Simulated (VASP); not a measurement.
# Ge (Fd-3m) in VASP: settings compared, part 2 of 3

VASP 6.6.1.

### 3 Relaxation of cell and atoms, RPBE

This run uses another cell than the first one, of 24.55 Å³/atom, 1.085 times its volume.

Contents of INCAR:

```
PREC = Accurate
ENCUT = 600
EDIFF = 1E-7
ISMEAR = 0
SIGMA = 0.03
LREAL = F
LASPH = T
NELM = 80
ALGO = Normal
ISIF = 3
LWAVE = F
LCHARG = F
GGA = RP
IBRION = 2
NSW = 90
EDIFFG = -0.005
```

Contents of KPOINTS:

```
regular mesh
0
Gamma
  10 10 10
```

Contents of POSCAR:

```
Ge                                      
1.0
    0.0000000000      2.9065388840      2.9065388840
    2.9065388840      0.0000000000      2.9065388840
    2.9065388840      2.9065388840      0.0000000000
  Ge            
     2
Direct
     0.0000000000000000    0.0000000000000000    0.0000000000000000
     0.2500000000000000    0.2500000000000000    0.2500000000000000
```

Potentials or basis: VASP PAW PBE potentials, release 64 (Ge_d).

The run is started by

```sh
$ cat potpaw_PBE.64/Ge_d/POTCAR > POTCAR
$ mpirun -np 1 vasp_std > vasp.out
```

OUTCAR:

```text
PREC = Accurate
   ENCUT = 600
   EDIFF = 1E-7
   ISMEAR = 0
   LREAL = F
   LASPH = T
   NELM = 80
   ISIF = 3
   GGA = RP
   IBRION = 2
   NSW = 90
   EDIFFG = -0.005

 ion  position               nearest neighbor table
   1  0.000  0.000  0.000-   2 2.52   2 2.52   2 2.52   2 2.52
   2  0.250  0.250  0.250-   1 2.52   1 2.52   1 2.52   1 2.52

  LATTYP: Found a face centered cubic cell.
 ALAT       =     5.8130777680

  Lattice vectors:

 A1 = (   0.0000000000,   2.9065388840,   2.9065388840)
 A2 = (   2.9065388840,   0.0000000000,   2.9065388840)
 A3 = (   2.9065388840,   2.9065388840,   0.0000000000)

Analysis of symmetry for initial positions (statically):
=====================================================================
 Subroutine PRICEL returns:
 Original cell was already a primitive cell.

 Routine SETGRP: Setting up the symmetry group for a
 face centered cubic supercell.

 Subroutine GETGRP returns: Found 48 space group operations
 (whereof 24 operations were pure point group operations)
[... 162 lines left out ...]
  ext. energy  EPLUGINS =         0.00000000
  ---------------------------------------------------
  free energy    TOTEN  =        -8.36538217 eV

  energy without entropy =       -8.36531130  energy(sigma->0) =       -8.36534674

 E-fermi :   4.3488     XC(G=0):  -9.3592

 val. band max:        4.3444135921   @ k =   0.0000   0.0000   0.0000
 cond. band min:       4.3811448140   @ k =   0.5000   0.0000   0.0000
 fundamental gap:      0.0367312219
 Fermi energy:         4.3487940621

 k-point     1 :       0.0000    0.0000    0.0000
  band No.  band energies     occupation
      1     -20.3982      2.00000
      2     -20.3982      2.00000
      3     -20.3982      2.00000
      4     -20.3685      2.00000
      5     -20.3685      2.00000
      6     -20.1986      2.00000
[... 481 lines left out ...]
      5     -20.3007      2.00000
      6     -20.2836      2.00000
[... 10 lines left out ...]
     17      10.6992      0.00000
     18      11.2100      0.00000

 [... further k-points ...]
[... 5 lines left out ...]
  --------------------------------------------------------------------------------------
  -------------------------------------------------------------------------------------
  Total        0.0064287      0.0064287      0.0064287      0.0000000      0.0000000      0.0000000
  in kB        0.2097374      0.2097374      0.2097374      0.0000000      0.0000000      0.0000000
  external PRESSURE =       0.2097374 kB  Pullay stress =       0.0000000 kB

 VOLUME and BASIS-vectors are now :
 -----------------------------------------------------------------------------
  energy-cutoff  :      600.00
  volume of cell :       49.11
      direct lattice vectors                 reciprocal lattice vectors
     0.000000000  2.906538884  2.906538884    -0.172025911  0.172025911  0.172025911
     2.906538884  0.000000000  2.906538884     0.172025911 -0.172025911  0.172025911
     2.906538884  2.906538884  0.000000000     0.172025911  0.172025911 -0.172025911

 POSITION                                       TOTAL-FORCE (eV/Angst)
 -----------------------------------------------------------------------------------
      0.00000      0.00000      0.00000         0.000000      0.000000      0.000000
      1.45327      1.45327      1.45327        -0.000000     -0.000000     -0.000000
 -----------------------------------------------------------------------------------
    total drift:                                0.000000      0.000000      0.000000

  FREE ENERGIE OF THE ION-ELECTRON SYSTEM (eV)
  ---------------------------------------------------
  free  energy   TOTEN  =        -8.3653821723 eV

  energy  without entropy=       -8.3653113037  energy(sigma->0) =       -8.36534674

 reached required accuracy - stopping structural energy minimisation
```

Run time: 20 s. Hardware: 1 thread of Intel Xeon 6975P-C (Granite Rapids), shared host; peak memory 0.22 GiB.

Results:

```
Free energy             : -8.3654 eV
Pressure after relaxing : 0.0 GPa
Band gap on the k mesh  : none (metal or under the smearing width)
```

Final structure:
```xyz
2
Lattice="0.0000 2.9065 2.9065 2.9065 0.0000 2.9065 2.9065 2.9065 0.0000" Properties=species:S:1:pos:R:3 pbc="T T T"
Ge    0.0000    0.0000    0.0000
Ge    1.4533    1.4533    1.4533
```

Levels at points of the mesh, in eV from the Fermi level:
| k point | band 10 | band 11 | band 12 | band 13 | band 14 | band 15 | band 16 | band 17 | band 18 |
| --- | --- | --- | --- | --- | --- | --- | --- | --- | --- |
| (0.00, 0.00, 0.00) | -24.54 | -12.15 | -0.58 | 0.00 | 0.00 | 0.00 | 2.52 | 2.52 | 2.52 |
| (0.50, 0.00, 0.00) | -24.52 | -10.26 | -7.22 | -1.29 | -1.29 | 0.03 | 3.72 | 3.72 | 7.24 |
| (0.50, 0.50, 0.00) | -24.50 | -8.57 | -8.57 | -2.80 | -2.80 | 0.92 | 0.92 | 8.90 | 8.90 |

Caveat: the relaxation stopped at its first step, so nothing moved; the PAW data sets were made with another functional, which shifts forces and pressure a little; this crystal is a semiconductor, whose small gap the functional closes, so the metal is an error of the method.

### 4 Relaxation of cell and atoms, LDA

Contents of INCAR:

```
PREC = Accurate ; ENCUT = 600
EDIFF = 1E-6 ; ISMEAR = 0
SIGMA = 0.03 ; LREAL = False
LASPH = True ; NELM = 80
ALGO = Normal ; ISIF = 3
LWAVE = False ; LCHARG = False
IBRION = 2 ; NSW = 90
EDIFFG = -0.01
```

KPOINTS is that of step 3.

Contents of POSCAR:

```
Ge
1.0
    0.0000000000      2.8289100000      2.8289100000
    2.8289100000      0.0000000000      2.8289100000
    2.8289100000      2.8289100000      0.0000000000
Ge
2
Direct
    0.0000000000      0.0000000000      0.0000000000
    0.2500000000      0.2500000000      0.2500000000
```

Potentials or basis: VASP PAW LDA potentials, release 64 (Ge_d).

The run is started by

```sh
$ cat potpaw_LDA.64/Ge_d/POTCAR > POTCAR
$ mpirun -np 1 vasp_std > vasp.out
```

OUTCAR:

```text
PREC = Accurate
   ENCUT = 600
   EDIFF = 1E-6
   ISMEAR = 0
   LREAL = False
   LASPH = True
   NELM = 80
   ISIF = 3
   IBRION = 2
   NSW = 90
   EDIFFG = -0.01

 ion  position               nearest neighbor table
   1  0.000  0.000  0.000-   2 2.45   2 2.45   2 2.45   2 2.45
   2  0.250  0.250  0.250-   1 2.45   1 2.45   1 2.45   1 2.45

  LATTYP: Found a face centered cubic cell.
 ALAT       =     5.6578200000

  Lattice vectors:

 A1 = (   0.0000000000,   2.8289100000,   2.8289100000)
 A2 = (   2.8289100000,   0.0000000000,   2.8289100000)
 A3 = (   2.8289100000,   2.8289100000,   0.0000000000)

Analysis of symmetry for initial positions (statically):
=====================================================================
 Subroutine PRICEL returns:
 Original cell was already a primitive cell.

 Routine SETGRP: Setting up the symmetry group for a
 face centered cubic supercell.

 Subroutine GETGRP returns: Found 48 space group operations
 (whereof 24 operations were pure point group operations)
 out of a pool of 48 trial point group operations.

The static configuration has the point symmetry T_d .
 The point group associated with its full space group is O_h .

Analysis of symmetry for dynamics (positions and initial velocities):
=====================================================================
 Subroutine PRICEL returns:
 Original cell was already a primitive cell.

 Routine SETGRP: Setting up the symmetry group for a
 face centered cubic supercell.

 Subroutine GETGRP returns: Found 48 space group operations
 (whereof 24 operations were pure point group operations)
 out of a pool of 48 trial point group operations.

The dynamic configuration has the point symmetry T_d .
 The point group associated with its full space group is O_h .

 Subroutine INISYM returns: Found 48 space group operations
 (whereof 24 operations are pure point group operations),
 and found     1 'primitive' translations

----------------------------------------------------------------------------------------

                                     Primitive cell

  volume of cell :      45.2780

  direct lattice vectors                    reciprocal lattice vectors
     0.000000000  2.828910000  2.828910000    -0.176746521  0.176746521  0.176746521
     2.828910000  0.000000000  2.828910000     0.176746521 -0.176746521  0.176746521
     2.828910000  2.828910000  0.000000000     0.176746521  0.176746521 -0.176746521

  length of vectors
     4.000682889  4.000682889  4.000682889     0.306133954  0.306133954  0.306133954

  position of ions in fractional coordinates (direct lattice)
     0.000000000  0.000000000  0.000000000
     0.250000000  0.250000000  0.250000000

  ion indices of the primitive-cell ions
   primitive index   ion index
                 1           1
                 2           2

----------------------------------------------------------------------------------------

 KPOINTS: regular mesh

Automatic generation of k-mesh.
 Grid dimensions read from file:
 generate k-points for:   10   10   10

 Generating k-lattice:

  Cartesian coordinates                     Fractional coordinates (reciprocal lattice)
[... 39 lines left out ...]
  0.300000  0.300000  0.000000      6.000000
  0.400000  0.300000  0.000000     24.000000
 [... further k-points ...]
   k-points           NKPTS =     47   k-points in BZ     NKDIM =     47   number of bands    NBANDS=     18
   number of dos      NEDOS =    301   number of ions     NIONS =      2
   total plane-waves  NPLWV =  32768
   dimension x,y,z NGX =    32 NGY =   32 NGZ =   32
   dimension x,y,z NGXF=    64 NGYF=   64 NGZF=   64
   ions per type =               2
   NGX,Y,Z   is equivalent  to a cutoff of  13.30, 13.30, 13.30 a.u.
   NGXF,Y,Z  is equivalent  to a cutoff of  26.59, 26.59, 26.59 a.u.
 SYSTEM =  unknown system
   PREC   = accura    normal or accurate (medium, high low for compatibility)
   ISTART =      0    job   : 0-new  1-cont  2-samecut
   ICHARG =      2    charge: 1-file 2-atom 10-const
   ISPIN  =      1    spin polarized calculation?
   LNONCOLLINEAR =      F non collinear calculations
   LSORBIT =      F    spin-orbit coupling
   LASPH  =      T    aspherical Exc in radial PAW
   ENCUT  =  600.0 eV  44.10 Ry    6.64 a.u.   7.99  7.99  7.99*2*pi/ulx,y,z
   NELM   =     80;   NELMIN=  2; NELMDL= -5     # of ELM steps
   EDIFF  = 0.1E-05   stopping-criterion for ELM
   LREAL  =      F    real-space projection
   EDIFFG = -.1E-01   stopping-criterion for IOM
   NSW    =     90    number of steps for IOM
   IBRION =      2    ionic relax: 0-MD 1-quasi-New 2-CG
   NFREE  =      1    steps in history (QN), initial steepest desc. (CG)
   ISIF   =      3    stress and relaxation
   ISYM   =      2    0-nonsym 1-usesym 2-fastsym
   POTIM  = 0.5000    time-step for ionic-motion
   TEBEG  =    0.0;   TEEND  =   0.0 temperature during run
   PSTRESS=    0.0 pullay stress
   NELECT =      28.0000    total number of electrons
   NUPDOWN=      -1.0000    fix difference up-down
   EMIN   =  10.00;   EMAX   =-10.00  energy-range for DOS
   EFERMI =   0.00;   METHOD = LEGACY
   ISMEAR =     0;   SIGMA  =   0.03  broadening in eV -4-tet -1-fermi 0-gaus
   EFERMI_NEDOS =   21; number of points for ismear=-14 and -15
   IALGO  =     38    algorithm
   IMIX   =      4    mixing-type and parameters
     AMIX     =   0.40;   BMIX     =  1.00
     AMIX_MAG =   1.60;   BMIX_MAG =  1.00
  volume/ion in A,a.u.               =      22.64       152.78
  Fermi-wavevector in a.u.,A,eV,Ry     =   1.394756  2.635708 26.468033  1.945346
  Thomas-Fermi vector in A             =   2.518275
   LORBIT       =      0    0 simple, 1 ext, 2 COOP (PROOUT), +10 PAW based schemes
   GGA     = CA    functional components
   LHFCALC =     F    Hartree Fock is set to
   AEXX    =    0.0000 exact exchange contribution
   IVDW    =     0    specifies the selected vdW correction
   LEPSILON=     F    determine dielectric tensor
   LRPA    =     F    only Hartree local field effects (RPA)
 conjugate gradient relaxation of ions
 non-spin polarized calculation
 Gauss-broadening in eV      SIGMA  =   0.03
  energy-cutoff  :      600.00
  volume of cell :       45.28
 maximum number of plane-waves:      1524
   NGX = 15   NGY = 15   NGZ = 15

--------------------------------------- Ionic step        1  -------------------------------------------

 number of electron      28.0000013 magnetization

 Free energy of the ion-electron system (eV)
  ---------------------------------------------------
  ext. energy  EPLUGINS =         0.00000000
  ---------------------------------------------------
  free energy    TOTEN  =       -10.38596889 eV

  energy without entropy =      -10.38592041  energy(sigma->0) =      -10.38594465

------------------------ aborting loop because EDIFF is reached ----------------------------------------

  FORCE on cell =-STRESS in cart. coord.  units (eV):
  Direction    XX          YY          ZZ          XY          YZ          ZX
  --------------------------------------------------------------------------------------
  -------------------------------------------------------------------------------------
  Total       -0.3322481     -0.3322481     -0.3322481      0.0000000      0.0000000      0.0000000
  in kB      -11.7567059    -11.7567059    -11.7567059      0.0000000      0.0000000      0.0000000
  external PRESSURE =     -11.7567059 kB  Pullay stress =       0.0000000 kB
[... 59 lines left out ...]
--------------------------------------- Ionic step        3  -------------------------------------------

 number of electron      27.9999995 magnetization

 Free energy of the ion-electron system (eV)
  ---------------------------------------------------
  ext. energy  EPLUGINS =         0.00000000
  ---------------------------------------------------
  free energy    TOTEN  =       -10.38880040 eV

  energy without entropy =      -10.38874985  energy(sigma->0) =      -10.38877512

 E-fermi :   4.9156     XC(G=0): -10.3709

 val. band max:        4.9129315530   @ k =   0.0000   0.0000   0.0000
 cond. band min:       5.0160727072   @ k =   0.5000   0.0000   0.0000
 fundamental gap:      0.1031411542
 Fermi energy:         4.9155532312

 k-point     1 :       0.0000    0.0000    0.0000
  band No.  band energies     occupation
      1     -20.0683      2.00000
      2     -20.0683      2.00000
      3     -20.0683      2.00000
      4     -20.0302      2.00000
      5     -20.0302      2.00000
      6     -19.8099      2.00000
[... 481 lines left out ...]
      5     -19.9433      2.00000
      6     -19.9182      2.00000
[... 10 lines left out ...]
     17      11.5980      0.00000
     18      12.1605      0.00000

 [... further k-points ...]
[... 5 lines left out ...]
  --------------------------------------------------------------------------------------
  -------------------------------------------------------------------------------------
  Total       -0.0097188     -0.0097188     -0.0097188      0.0000000      0.0000000     -0.0000000
  in kB       -0.3499804     -0.3499804     -0.3499804      0.0000000      0.0000000     -0.0000000
  external PRESSURE =      -0.3499804 kB  Pullay stress =       0.0000000 kB
[... 17 lines left out ...]
  FREE ENERGIE OF THE ION-ELECTRON SYSTEM (eV)
  ---------------------------------------------------
  free  energy   TOTEN  =       -10.3888003985 eV

  energy  without entropy=      -10.3887498482  energy(sigma->0) =      -10.38877512

 reached required accuracy - stopping structural energy minimisation
```

Run time: 31 s. Hardware: 1 thread of Intel Xeon Platinum 8488C (Sapphire Rapids), shared host; peak memory 0.18 GiB.

Results:

- Free energy: -10.3888 eV
- Relaxed volume: 22.25 Å³/atom
- Relaxed cell: a = 3.977 Å, b = 3.977 Å, c = 3.977 Å, α = 60.00°, β = 60.00°, γ = 60.00°
- Space group after relaxing (to 0.05 Å): Fd-3m (No. 227)
- Energy gained by relaxing: 1.4 meV/atom
- Ionic steps: 3
- Pressure after relaxing: 0.0 GPa
- Band gap on the k mesh: none (metal or under the smearing width)

The path:
| step | energy change (eV) | largest force (eV/Å) | pressure (GPa) | volume (Å³) |
| --- | --- | --- | --- | --- |
| 1 | 0.0000 | 0.0000 | -1.18 | 45.28 |
| 2 | -0.0024 | 0.0000 | 0.32 | 44.20 |
| 3 | -0.0028 | 0.0000 | -0.03 | 44.49 |

Final structure:
```
CELL_PARAMETERS angstrom
0.00000 2.81244 2.81244
2.81244 0.00000 2.81244
2.81244 2.81244 0.00000
ATOMIC_POSITIONS crystal
Ge 0.00000 0.00000 0.00000
Ge 0.25000 0.25000 0.25000
```

Caveat: this crystal is a semiconductor, whose small gap the functional closes, so the metal is an error of the method. Zero-point motion and thermal expansion aren't in these numbers.

[end of part 2 of 3]
